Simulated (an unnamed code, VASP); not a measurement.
# MoSe2: VASP beside the unnamed code, part 2 of 2

One calculation is typed for both programs; each brings its own data sets. How far apart do they land? Of the first pair: The structure shown is the start of the unnamed-code relaxation below; VASP solves that cell, so the two are compared at the walk's first step.

VASP 6.6.1 and the unnamed code.

So far: Set-up; the unnamed code: relaxation, PBE; VASP: single point, PBE, start cell, pair 1.

## 3. VASP: single point, PBE, start cell, pair 1 (continued)

Level of this step: PBE, no spin polarisation; plane waves and PAW (Mo_sv, Se) (VASP).

Numbers of over 12 decimals in the logs are rounded to 6 here.

From OUTCAR (step 3):

```text
ion  position               nearest neighbor table
   1  0.333  0.333  0.314-   2 2.56   2 2.56   2 2.56   3 2.56   3 2.56   3 2.56
   2  0.000  0.000  0.260-   1 2.56   1 2.56   1 2.56
   3  0.667  0.667  0.368-   1 2.56   1 2.56   1 2.56

  LATTYP: Found a hexagonal cell.
 ALAT       =     3.4062118938
 C/A-ratio  =     8.9156467499

 Subroutine GETGRP returns: Found 12 space group operations
 (whereof  6 operations were pure point group operations)

The static configuration has the point symmetry C_3v.
 The point group associated with its full space group is D_3d.

 Found     12 irreducible k-points:

   k-points           NKPTS =     12   k-points in BZ     NKDIM =     12   number of bands    NBANDS=     19

   dimension x,y,z NGX =    24 NGY =   24 NGZ =  200
   dimension x,y,z NGXF=    48 NGYF=   48 NGZF=  400

   ENCUT  =  400.0 eV  29.40 Ry    5.42 a.u.   5.55  5.55 49.52*2*pi/ulx,y,z

   NELECT =      26.0000    total number of electrons

 k-points in reciprocal lattice and weights: Automatic mesh
   0.00000000  0.00000000  0.00000000       0.012
   0.11111111  0.00000000  0.00000000       0.074
   0.22222222  0.00000000  0.00000000       0.074
   0.33333333  0.00000000  0.00000000       0.074
   0.44444444  0.00000000  0.00000000       0.074
   0.22222222  0.11111111  0.00000000       0.074
   0.33333333  0.11111111  0.00000000       0.148
   0.44444444  0.11111111  0.00000000       0.148
  -0.44444444  0.11111111  0.00000000       0.074
   0.44444444  0.22222222  0.00000000       0.074
  -0.44444444  0.22222222  0.00000000       0.148
  -0.33333333  0.33333333  0.00000000       0.025

 dipolmoment           0.000000      0.000000     -0.000005 electrons x Angstroem

 average (electrostatic) potential at core
       1 -84.8386       2 -61.2057       3 -61.2058

 E-fermi :  -2.3216

 k-point     1 :       0.0000    0.0000    0.0000
  band No.  band energies     occupation
    ...
     11      -3.2821      2.00000
     12      -3.2821      2.00000
     13      -3.1184      2.00000
     14      -2.3177      0.96027
     15      -2.3177      0.96027
     16       0.8016      0.00000
     17       0.8016      0.00000
     18       1.5781      0.00000
     19       1.8821      0.00000

 k-point     2 :       0.1111    0.0000    0.0000
  band No.  band energies     occupation
    ...
      9      -5.7574      2.00000
     10      -4.5620      2.00000
     11      -4.1042      2.00000
     12      -3.7028      2.00000
     13      -3.2246      2.00000
     14      -2.1693      0.09064
     15      -1.9515      0.00122
     16       0.0768      0.00000
     17       0.6748      0.00000
     18       1.8991      0.00000
    ...

 k-point     3 :       0.2222    0.0000    0.0000
  band No.  band energies     occupation
    ...
      9      -5.8831      2.00000
     10      -5.6703      2.00000
     11      -4.3257      2.00000
     12      -4.1061      2.00000
     13      -3.5200      2.00000
     14      -1.9218      0.00067
     15      -1.6805      0.00001
     16      -0.3669      0.00000
     17       0.5770      0.00000
     18       2.5633      0.00000
    ...

  Total       -1.3110438     -1.3110437      0.7108641      0.0000000     -0.0000000      0.0000000
  in kB       -6.8838167     -6.8838161      3.7324902      0.0000000     -0.0000000      0.0000000
  external PRESSURE =      -3.3450475 kB  Pullay stress =       0.0000000 kB

  energy-cutoff  :      400.00
  volume of cell :      305.14
      direct lattice vectors                 reciprocal lattice vectors
     3.406212000  0.000000000  0.000000000     0.293581257 -0.169499225  0.000000000
     1.703106000  2.949866000  0.000000000     0.000000000  0.338998449  0.000000000
     0.000000000  0.000000000 30.368582000     0.000000000  0.000000000  0.032928768

 POSITION                                       TOTAL-FORCE (eV/Angst)
 -----------------------------------------------------------------------------------
      1.70311      0.98329      9.52875         0.000000      0.000000     -0.000000
      0.00000      0.00000      7.88660        -0.000000      0.000000     -0.252836
      3.40621      1.96658     11.17090        -0.000000      0.000000      0.252836
 -----------------------------------------------------------------------------------
    total drift:                                0.000000     -0.000517     -0.000693

  FREE ENERGIE OF THE ION-ELECTRON SYSTEM (eV)
  ---------------------------------------------------
  free  energy   TOTEN  =       -19.2203913753 eV

  energy  without entropy=      -19.2125135962  energy(sigma->0) =      -19.21645249

 vacuum level on the upper side and lower side of the slab         2.280         2.280

 total charge
# of ion       s       p       d       tot
------------------------------------------
    1        2.270   6.171   3.859  12.300
    2        1.478   2.303   0.058   3.839
    3        1.478   2.303   0.058   3.839
--------------------------------------------------
tot          5.226  10.778   3.974  19.978

[... 3 further parts left out ...]
```

This run has no spin polarisation, so a moment on Mo, if there is one, isn't seen.

## 4. Comparison

Known differences besides the potentials themselves: the unnamed code cuts the interaction across the vacuum, VASP repeats the sheet with a dipole correction (LDIPOL); the data sets hold 46 valence electrons in the unnamed code (on its default PAW (the set named soft_2) files) and 26 in VASP; the cutoff is 420 eV in the unnamed code and 400 eV in VASP. Total energies have different zeros and are not compared.

Forces (eV/Å; atoms numbered as in POSCAR):

```
atom       unnamed x, y, z          VASP x, y, z
 Mo1   0.000, 0.000, 0.000   0.000, 0.000, 0.000
 Se2  0.000, 0.000, -0.222  0.000, 0.000, -0.253
 Se3   0.000, 0.000, 0.222   0.000, 0.000, 0.253
```

The forces differ by 15 meV/Å r.m.s., which is 12.3 % of the r.m.s. force of 0.119 eV/Å (both taken over all components). Where the cell holds vacuum, a pressure given here is an average over it and none of the material.

## 5. The unnamed code: relaxation, PBE

This run makes the geometry at which the two programs are then compared.

The structure compared here is the end of the unnamed-code relaxation.

This is the run of step 2 again, met here at its other cell.

## 6. VASP: single point, PBE, relaxed cell, pair 2

The same cell, functional, mesh and smearing now go to VASP, with its own data sets.

The input, INCAR:

```
SYSTEM = MoSe2
PREC = Accurate
ENCUT = 400
EDIFF = 1E-06
NELM = 120
ISMEAR = -1
SIGMA = 0.05
LREAL = .FALSE.
ALGO = Normal
GGA = PE
NBANDS = 19
LASPH = .TRUE.
LORBIT = 11
LWAVE = .FALSE.
LCHARG = .FALSE.
ISIF = 2
LDIPOL = .TRUE.
IDIPOL = 3
DIPOL = 0.5 0.5 0.314
LVHAR = .TRUE.
GGA_COMPAT = .FALSE.
NELMDL = -8
```

The input, POSCAR:

```
MoSe2
1.0
    3.2883683400      0.0000000000      0.0000000000
    1.6441841700      2.8478105194      0.0000000000
    0.0000000000      0.0000000000     30.3685822529
Mo Se
1 2
Direct
    0.3333333333      0.3333333333      0.3137699707
    0.0000000000      0.0000000000      0.2572219326
    0.6666666667      0.6666666667      0.3703180089
```

The input, KPOINTS:

```
Automatic mesh
0
Gamma
9 9 1
0 0 0
```

PAW data sets: Mo_sv and Se (PBE family, release 64).

Started as:

```
mpirun -np 1 vasp_std
```

What it wrote:

```text
[... set-up lines as in an earlier step ...]
 entering main loop
       N       E                     dE             d eps       ncg     rms          rms(c)
DAV:   1     0.125751348272E+03    0.12575E+03   -0.11337E+04   648   0.818E+02
DAV:   2    -0.951203505909E+01   -0.13526E+03   -0.13192E+03   656   0.188E+02
DAV:   3    -0.201718867313E+02   -0.10660E+02   -0.10405E+02   626   0.481E+01
DAV:   4    -0.203302213840E+02   -0.15833E+00   -0.15705E+00   626   0.587E+00
[...]
DAV:  24    -0.192888711786E+02   -0.21177E-05   -0.42071E-08   378   0.653E-04    0.221E-04
DAV:  25    -0.192888723353E+02   -0.11567E-05   -0.11631E-08   354   0.334E-04    0.907E-05
DAV:  26    -0.192888727346E+02   -0.39924E-06   -0.47318E-09   310   0.241E-04
   1 F= -.19288873E+02 E0= -.19285396E+02  d E =-.695388E-02
```

Hardware: 1 MPI rank of Intel Xeon Platinum 8488C (Sapphire Rapids), shared host.

From OUTCAR (step 6):

```text
  Total       -0.0374341     -0.0374341      0.0030294      0.0000000     -0.0000000     -0.0000000
  in kB       -0.2108928     -0.2108928      0.0170667      0.0000000     -0.0000000     -0.0000000
  external PRESSURE =      -0.1349063 kB  Pullay stress =       0.0000000 kB

 POSITION                                       TOTAL-FORCE (eV/Angst)
 -----------------------------------------------------------------------------------
      1.64418      0.94927      9.52875        -0.000000     -0.000000      0.000000
      0.00000      0.00000      7.81147         0.000000      0.000000     -0.036119
      3.28837      1.89854     11.24603        -0.000000     -0.000000      0.036119
 -----------------------------------------------------------------------------------
    total drift:                                0.000000      0.000000      0.000027

  FREE ENERGIE OF THE ION-ELECTRON SYSTEM (eV)
  ---------------------------------------------------
  free  energy   TOTEN  =       -19.2888727346 eV

  energy  without entropy=      -19.2819188496  energy(sigma->0) =      -19.28539579

[... 1 part as in an earlier step ...]

[... 2 further parts left out ...]
[key lines of the parts left out:]
E-fermi :  -2.1764
```

## 7. Side by side

What differs besides the data sets and the points named for the pairs above, as far as they apply: the data sets hold 46 valence electrons in the unnamed code (on its default PAW (the set named soft_2) files) and 26 in VASP. Total energies have different zeros and are not compared.

The largest component of a force difference here is 34 meV/Å. Where the cell holds vacuum, a pressure given here is an average over it and none of the material.

## 8. Outcome

```yaml
r_m_s_force_difference_single_point_pbe_start_cell_pair_1: 15 meV/Å
r_m_s_force_difference_single_point_pbe_relaxed_cell_pair_2: 16 meV/Å
```

What this shows: The r.m.s. force difference is 16 meV/Å (single point, PBE, relaxed cell, pair 2), beyond the 12 meV/Å picked in this series as the mark of a large difference. The data sets hold unlike numbers of valence electrons (46 in the unnamed code and 26 in VASP), so part of the differences may come from the potentials. What causes the difference of the single point, PBE, start cell, pair 1 pair stays open here. What causes the difference of the single point, PBE, relaxed cell, pair 2 pair stays open here. How closely two codes agree says nothing of how well the functional describes the real material.

[Lines on the potential files, build, host, timing and source positions are cut from VASP's logs without a mark.]

[Logs are printed without paths, hosts, clocks, repeated set-up lines and the standing remarks that a program may print on its own settings, such as how far it seeks lower states.]

[Hosts, paths, dates, database ids (printed as entryN), source tags and the programs' standing remarks are cut or masked in the printed files.]

[VASP runs that did not converge can be left out without a line of their own.]
